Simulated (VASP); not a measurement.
# Cu2O (Cuprite) with PBEsol: from relaxation to properties, part 3 of 7

Aim: relax Cu2O (Cuprite) with PBEsol, compute its properties on that cell and hold them against experiment. The start is a cell from a database of measured crystal structures.

VASP 6.6.1, plane waves and PAW; the level of theory is named at each step.

So far. Step 3 (Second relaxation): It ends with forces that vanish by symmetry and a pressure of -0.07 GPa. The volume moved by under 0.01 %: the run met its threshold at the first step. Step 4 (Density, ELF and potential (PBEsol)): In this run the pressure is -0.07 GPa, small enough to go on. The relaxed cell has a = 4.232 Å (conventional setting).

The database entry behind the starting cell differs from later determinations by our own check (0.1 to 0.3 % short, probably kX units), so it need not match the best structure at ambient conditions.

## 5. Band structure (PBEsol)

Level of this step: PBEsol; plane waves and PAW (Cu, O) (VASP).

The mesh alone shows little of the dispersion and can miss band extrema, so KPOINTS_OPT adds a path through the symmetry points after the self-consistent cycle.

Contents of INCAR:

```
SYSTEM = Cu2O
PREC = Accurate
ENCUT = 520
EDIFF = 1E-06
NELM = 100
ISMEAR = 0
SIGMA = 0.05
LREAL = .FALSE.
ALGO = Normal
GGA = PS
NBANDS = 44
LASPH = .TRUE.
LORBIT = 11
LWAVE = .FALSE.
LCHARG = .FALSE.
KPAR = 4
```

Contents of POSCAR:

```
Cu2O
1.0
    4.2323836902      0.0000000000      0.0000000000
    0.0000000000      4.2323836902      0.0000000000
    0.0000000000      0.0000000000      4.2323836902
Cu O
4 2
Direct
    0.2500000000      0.2500000000      0.2500000000
    0.2500000000      0.7500000000      0.7500000000
    0.7500000000      0.7500000000      0.2500000000
    0.7500000000      0.2500000000      0.7500000000
    0.0000000000      0.0000000000      0.0000000000
    0.5000000000      0.5000000000      0.5000000000
```

Contents of KPOINTS:

```
Automatic mesh
0
Gamma
6 6 6
0 0 0
```

Contents of KPOINTS_OPT:

```
Line mode
16
Line-mode
Reciprocal
  0.00000000   0.00000000   0.00000000 GAMMA
  0.00000000   0.50000000   0.00000000 X

  0.00000000   0.50000000   0.00000000 X
  0.50000000   0.50000000   0.00000000 M

  0.50000000   0.50000000   0.00000000 M
  0.00000000   0.00000000   0.00000000 GAMMA

  0.00000000   0.00000000   0.00000000 GAMMA
  0.50000000   0.50000000   0.50000000 R

  0.50000000   0.50000000   0.50000000 R
  0.00000000   0.50000000   0.00000000 X

  0.50000000   0.50000000   0.00000000 M
  0.50000000   0.50000000   0.50000000 R
```

The projector-augmented-wave data sets are Cu and O (PBE family, release 64).

Command:

```sh
$ mpirun -np 4 vasp_std
```

What it wrote:

```text
[... set-up lines as in an earlier step ...]
 entering main loop
       N       E                     dE             d eps       ncg     rms          rms(c)
DAV:   1     0.557476466110E+03    0.55748E+03   -0.23304E+04  1788   0.200E+03
DAV:   2     0.660669934711E+02   -0.49141E+03   -0.45235E+03  1760   0.414E+02
DAV:   3    -0.302369752222E+02   -0.96304E+02   -0.89359E+02  1876   0.193E+02
DAV:   4    -0.362167660864E+02   -0.59798E+01   -0.58953E+01  2408   0.577E+01
DAV:   5    -0.362957115191E+02   -0.78945E-01   -0.78889E-01  2288   0.709E+00    0.194E+01
DAV:   6    -0.338842638430E+02    0.24114E+01   -0.43441E+01  2260   0.123E+02    0.134E+01
DAV:   7    -0.299802216751E+02    0.39040E+01   -0.12725E+01  2364   0.789E+01    0.280E+00
DAV:   8    -0.299977081002E+02   -0.17486E-01   -0.90305E-01  2388   0.578E+00    0.156E+00
DAV:   9    -0.299699981802E+02    0.27710E-01   -0.51701E-02  2184   0.255E+00    0.505E-01
DAV:  10    -0.299660863073E+02    0.39119E-02   -0.16667E-02  2404   0.188E+00    0.156E-01
DAV:  11    -0.299659225653E+02    0.16374E-03   -0.16058E-03  2612   0.480E-01    0.599E-02
DAV:  12    -0.299658637614E+02    0.58804E-04   -0.22350E-04  2452   0.160E-01    0.139E-02
DAV:  13    -0.299658646103E+02   -0.84892E-06   -0.44374E-05  2476   0.825E-02    0.568E-03
DAV:  14    -0.299658643792E+02    0.23104E-06   -0.37370E-06  1596   0.280E-02
   1 F= -.29965864E+02 E0= -.29965864E+02  d E =-.394257E-15
 Start KPOINTS_OPT (optional k-point list driver)
k-point batch [1-20\96]
       N       E                     dE             ncg
DAV:   1     0.120798913409E+05   -0.32130E+04     1812
DAV:   2     0.255760117329E+04   -0.95223E+04     1760
DAV:   3     0.752715504422E+03   -0.18049E+04     1836
DAV:   4     0.641825999002E+03   -0.11089E+03     2364
DAV:   5     0.640351344912E+03   -0.14747E+01     2128
DAV:   6     0.640319228400E+03   -0.32117E-01     2308
DAV:   7     0.640318102227E+03   -0.11262E-02     2208
DAV:   8     0.640318046259E+03   -0.55968E-04     2084
DAV:   9     0.640318043393E+03   -0.28660E-05     1564
DAV:  10     0.640318043050E+03   -0.34300E-06     1268
[...]
k-point batch [81-96\96]
       N       E                     dE             ncg
DAV:   1     0.147845316764E+05   -0.20945E+05     1420
DAV:   2     0.713703009070E+04   -0.76475E+04     1408
DAV:   3     0.569577168219E+04   -0.14413E+04     1504
DAV:   4     0.561534597480E+04   -0.80426E+02     1796
DAV:   5     0.561415409196E+04   -0.11919E+01     1712
DAV:   6     0.561412470902E+04   -0.29383E-01     1740
DAV:   7     0.561412353087E+04   -0.11782E-02     1700
DAV:   8     0.561412347021E+04   -0.60665E-04     1584
DAV:   9     0.561412346687E+04   -0.33328E-05     1284
DAV:  10     0.561412346655E+04   -0.32336E-06      972
```

The job ended after 62 s (4 MPI ranks of AMD EPYC 7R43, shared host; peak memory 0.82 GiB; 4 min of CPU time).

From OUTCAR (step 5):

```text
   k-points           NKPTS =     20   k-points in BZ     NKDIM =     20   number of bands    NBANDS=     44

   NELECT =      56.0000    total number of electrons

 E-fermi :   5.1205

 k-point     1 :       0.0000    0.0000    0.0000
  band No.  band energies     occupation
    ...
     24       3.2159      2.00000
     25       3.2159      2.00000
     26       4.8283      2.00000
     27       4.8283      2.00000
     28       4.8283      2.00000
     29       5.3780      0.00000
     30       5.9426      0.00000
     31       5.9426      0.00000
     32      12.8501      0.00000
     33      12.8501      0.00000
    ...

  Total        0.0178563      0.0178563      0.0178563     -0.0000000     -0.0000000     -0.0000000
  in kB        0.3773520      0.3773520      0.3773520     -0.0000000     -0.0000000     -0.0000000
  external PRESSURE =       0.3773520 kB  Pullay stress =       0.0000000 kB

 POSITION                                       TOTAL-FORCE (eV/Angst)
 -----------------------------------------------------------------------------------
      1.05810      1.05810      1.05810         0.000000     -0.000000     -0.000000
      1.05810      3.17429      3.17429         0.000000     -0.000000      0.000000
      3.17429      3.17429      1.05810        -0.000000      0.000000     -0.000000
      3.17429      1.05810      3.17429         0.000000      0.000000     -0.000000
      0.00000      0.00000      0.00000         0.000000      0.000000     -0.000000
      2.11619      2.11619      2.11619         0.000000      0.000000      0.000000
 -----------------------------------------------------------------------------------
    total drift:                               -0.000000      0.000000      0.000000

  FREE ENERGIE OF THE ION-ELECTRON SYSTEM (eV)
  ---------------------------------------------------
  free  energy   TOTEN  =       -29.9658643792 eV

  energy  without entropy=      -29.9658643792  energy(sigma->0) =      -29.96586438

[... 9 parts as in an earlier step ...]

[... 7 further parts left out ...]
```

This step gave:

```yaml
scf_cycles: 14
bands: 44
fermi_energy: 5.120 eV
pressure: 0.03774 GPa
least_gap_on_mesh_and_path: 0.5494 eV
least_direct_gap_on_mesh_and_path: 0.5497 eV
```

The electronic bands at the labelled points (eV, zero at the valence-band top; v1 is the highest filled band, c1 the lowest empty one):

```tsv
point	v4	v3	v2	v1	c1	c2	c3	c4
Γ	-1.61	0.00	0.00	0.00	0.55	1.11	1.11	8.02
0.47 of the way	-1.62	-1.33	-0.14	-0.14	1.02	1.95	2.50	7.18
X	-1.23	-1.23	-0.41	-0.41	2.28	2.28	4.18	4.18
0.47 of the way	-1.28	-1.28	-0.55	-0.55	2.26	2.26	3.90	3.90
M	-1.24	-1.24	-0.68	-0.68	1.88	1.88	3.87	3.87
0.47 of the way	-1.49	-1.33	-0.62	-0.33	1.58	2.52	3.26	5.13
Γ	-1.61	0.00	0.00	0.00	0.55	1.11	1.11	8.02
0.47 of the way	-1.57	-0.89	-0.89	-0.43	1.75	3.07	3.07	4.82
R	-1.03	-0.58	-0.58	-0.58	2.37	2.37	2.37	4.93
0.47 of the way	-1.26	-1.10	-0.76	-0.60	2.31	2.94	2.99	4.49
X	-1.23	-1.23	-0.41	-0.41	2.28	2.28	4.18	4.18
jump to M	-1.24	-1.24	-0.68	-0.68	1.88	1.88	3.87	3.87
0.47 of the way	-1.01	-1.01	-0.88	-0.62	1.68	3.34	3.34	3.36
R	-1.03	-0.58	-0.58	-0.58	2.37	2.37	2.37	4.93
```

Of the projections kept (Cu, O), the largest for each band there; the rest of the weight can lie on other orbitals:

```tsv
point	v4	v3	v2	v1	c1	c2	c3	c4
Γ	Cu 1.00	Cu 0.86	Cu 0.86	Cu 0.86	Cu 0.87	Cu 1.00	Cu 1.00	Cu 0.63
X	Cu 0.83	Cu 0.83	Cu 0.87	Cu 0.87	Cu 0.64	Cu 0.64	Cu 1.00	Cu 1.00
M	Cu 0.84	Cu 0.84	Cu 0.87	Cu 0.87	Cu 0.88	Cu 0.88	Cu 0.51	Cu 0.51
Γ	Cu 1.00	Cu 0.86	Cu 0.86	Cu 0.86	Cu 0.87	Cu 1.00	Cu 1.00	Cu 0.63
R	Cu 0.97	Cu 0.92	Cu 0.92	Cu 0.92	Cu 0.54	Cu 0.54	Cu 0.54	Cu 0.63
X	Cu 0.83	Cu 0.83	Cu 0.87	Cu 0.87	Cu 0.64	Cu 0.64	Cu 1.00	Cu 1.00
```

The path finds the gap of the mesh within 0.02 eV, so the mesh comes close to both band edges.

## 6. Density of states (PBEsol)

Here the states are counted by energy and projected on the atoms. The mesh is finer than in the run before.

Changes to INCAR since step 5:

```diff
@@ -5,3 +5,3 @@
 NELM = 100
-ISMEAR = 0
+ISMEAR = -5
 SIGMA = 0.05
@@ -16 +16,2 @@
 KPAR = 4
+NEDOS = 2001
```

POSCAR is that of step 5.

Contents of KPOINTS:

```
Automatic mesh
0
Gamma
9 9 9
0 0 0
```

Command:

```sh
$ mpirun -np 4 vasp_std
```

What it wrote:

```text
[... set-up lines as in an earlier step ...]
 entering main loop
       N       E                     dE             d eps       ncg     rms          rms(c)
DAV:   1     0.555386794454E+03    0.55539E+03   -0.23606E+04  3108   0.201E+03
DAV:   2     0.628596969257E+02   -0.49253E+03   -0.45263E+03  3088   0.412E+02
DAV:   3    -0.306466887778E+02   -0.93506E+02   -0.87318E+02  3216   0.190E+02
DAV:   4    -0.362286124439E+02   -0.55819E+01   -0.55003E+01  4208   0.560E+01
DAV:   5    -0.363005861803E+02   -0.71974E-01   -0.71915E-01  3980   0.689E+00    0.194E+01
DAV:   6    -0.338882619079E+02    0.24123E+01   -0.43728E+01  4024   0.123E+02    0.134E+01
DAV:   7    -0.299810089472E+02    0.39073E+01   -0.12716E+01  4132   0.791E+01    0.280E+00
DAV:   8    -0.299994087712E+02   -0.18400E-01   -0.90809E-01  4224   0.580E+00    0.156E+00
DAV:   9    -0.299714895765E+02    0.27919E-01   -0.49085E-02  3944   0.255E+00    0.502E-01
DAV:  10    -0.299676494239E+02    0.38402E-02   -0.16564E-02  4300   0.186E+00    0.160E-01
DAV:  11    -0.299674613529E+02    0.18807E-03   -0.16380E-03  4588   0.485E-01    0.602E-02
DAV:  12    -0.299674029997E+02    0.58353E-04   -0.23562E-04  4220   0.161E-01    0.137E-02
DAV:  13    -0.299674040438E+02   -0.10441E-05   -0.45532E-05  4368   0.840E-02    0.597E-03
DAV:  14    -0.299674037637E+02    0.28007E-06   -0.43499E-06  3056   0.308E-02
   1 F= -.29967404E+02 E0= -.29967404E+02  d E =0.000000E+00
```

Wall time 33 s (4 MPI ranks); peak memory 0.8 GiB; 2.1 min of CPU time.

Parts of OUTCAR (step 6):

```text
   k-points           NKPTS =     35   k-points in BZ     NKDIM =     35   number of bands    NBANDS=     44

   NELECT =      56.0000    total number of electrons

 E-fermi :   4.8273

 k-point     1 :       0.0000    0.0000    0.0000
  band No.  band energies     occupation
    ...
     24       3.2149      2.00000
     25       3.2149      2.00000
     26       4.8269      2.00000
     27       4.8269      2.00000
     28       4.8269      2.00000
     29       5.3766      0.00000
     30       5.9427      0.00000
     31       5.9427      0.00000
     32      12.8494      0.00000
     33      12.8494      0.00000
    ...

  Total        0.0030495      0.0030495      0.0030495     -0.0000000     -0.0000000     -0.0000000
  in kB        0.0644432      0.0644432      0.0644432     -0.0000000     -0.0000000     -0.0000000
  external PRESSURE =       0.0644432 kB  Pullay stress =       0.0000000 kB

 POSITION                                       TOTAL-FORCE (eV/Angst)
 -----------------------------------------------------------------------------------
      1.05810      1.05810      1.05810         0.000000      0.000000      0.000000
      1.05810      3.17429      3.17429         0.000000      0.000000      0.000000
      3.17429      3.17429      1.05810         0.000000     -0.000000     -0.000000
      3.17429      1.05810      3.17429        -0.000000     -0.000000      0.000000
      0.00000      0.00000      0.00000        -0.000000      0.000000      0.000000
      2.11619      2.11619      2.11619        -0.000000      0.000000     -0.000000
 -----------------------------------------------------------------------------------
    total drift:                               -0.000000      0.000000      0.000000

  FREE ENERGIE OF THE ION-ELECTRON SYSTEM (eV)
  ---------------------------------------------------
  free  energy   TOTEN  =       -29.9674037637 eV

  energy  without entropy=      -29.9674037637  energy(sigma->0) =      -29.96740376

[... 7 parts as in an earlier step ...]

[... 9 further parts left out ...]
```

Numbers from this step:

```yaml
irreducible_k_points: 35
fermi_energy: 4.827 eV
pressure: 0.006444 GPa
gap_on_the_k_mesh: 0.5497 eV
least_direct_gap_on_the_k_mesh: 0.5497 eV
```

The density of states has structure finer than the step of the table below, so its rows give means over 0.5 eV, whole bins alone (the curve runs from -12.0 to 7.57 eV). Peaks (eV: height): total -7.45: 15.6, -2.36: 34.4, -1.87: 35.5, -0.64: 13.1; Cu d -3.02: 10.2, -2.36: 31.5, -1.87: 34.0, -0.64: 9.51; O p -7.45: 6.75, -5.89: 5.94, -1.29: 1.34, -0.64: 1.25; Cu p -7.45: 0.300, -5.89: 1.40, -1.29: 0.305, 2.56: 0.634; Cu s -7.45: 1.83, -3.18: 0.422, -0.64: 1.22, 4.94: 0.427.

States under -12.0 eV and over 7.6 eV are left out. Table of density of states by energy, zero at the valence-band top; means over each step; values in states/eV/cell:

```tsv
energy (eV)	total	Cu d	O p	Cu p	Cu s
-8.0	0	0	0	0	0
-7.5	6.12	1.33	2.66	0.129	0.711
-7.0	4.77	1.11	2.17	0.138	0.445
-6.5	3.01	0.590	1.43	0.202	0.166
-6.0	6.70	1.03	3.39	0.753	0.0657
-5.5	3.18	0.458	1.70	0.364	0.0199
-5.0	0.266	0.0206	0.159	0.0339	0.00149
-4.5	0.402	0.170	0.0454	0.00983	0.0491
-4.0	1.16	0.609	0.0485	0.0228	0.132
-3.5	3.02	1.98	0.0415	0.0534	0.242
-3.0	8.20	6.63	0.0590	0.108	0.210
-2.5	18.4	16.5	0.156	0.143	0.0823
-2.0	24.8	23.6	0.164	0.0951	0.0630
-1.5	12.6	11.1	0.716	0.185	0.127
-1.0	4.23	3.24	0.400	0.0917	0.209
-0.5	6.74	4.87	0.727	0.0546	0.590
0.0	0.604	0.430	0.0805	0.00298	0.0543
0.5	0.0389	0.0243	0.00118	1.7e-4	0.00305
1.0	0.349	0.193	0.0275	0.00521	0.0273
1.5	0.902	0.369	0.103	0.0579	0.0691
2.0	3.07	0.902	0.375	0.322	0.257
2.5	2.89	0.691	0.429	0.448	0.124
3.0	2.68	0.512	0.506	0.483	0.0492
3.5	2.06	0.384	0.414	0.387	0.0215
4.0	1.47	0.281	0.251	0.204	0.106
4.5	1.17	0.189	0.110	0.220	0.0910
5.0	1.74	0.312	0.224	0.204	0.252
5.5	1.54	0.224	0.136	0.214	0.248
6.0	1.68	0.204	0.104	0.258	0.284
6.5	1.86	0.201	0.0992	0.291	0.341
7.0	1.51	0.153	0.105	0.220	0.311
```

The gap on this mesh is 0.55 eV. In the top eV of the valence band the largest shares in the PAW spheres are Cu d 73 %, O p 11 % and Cu s 8 %. The rest lies in smaller channels or between the spheres.

(Continued in part 4 of 7.)

[Lines on the potential files, build, host, timing and source positions are cut from VASP's logs without a mark.]

[Logs are printed without paths, hosts, clocks, repeated set-up lines and the standing remarks that a program may print on its own settings, such as how far it seeks lower states.]

[Hosts, paths, dates, database ids (printed as entryN), source tags and the programs' standing remarks are cut or masked in the printed files.]

[A measured line is paired with the nearest computed mode of its activity, which favours agreement.]

[In band tables of VASP the shares of atoms and orbitals are scaled to a sum of 1 inside the atoms' spheres.]
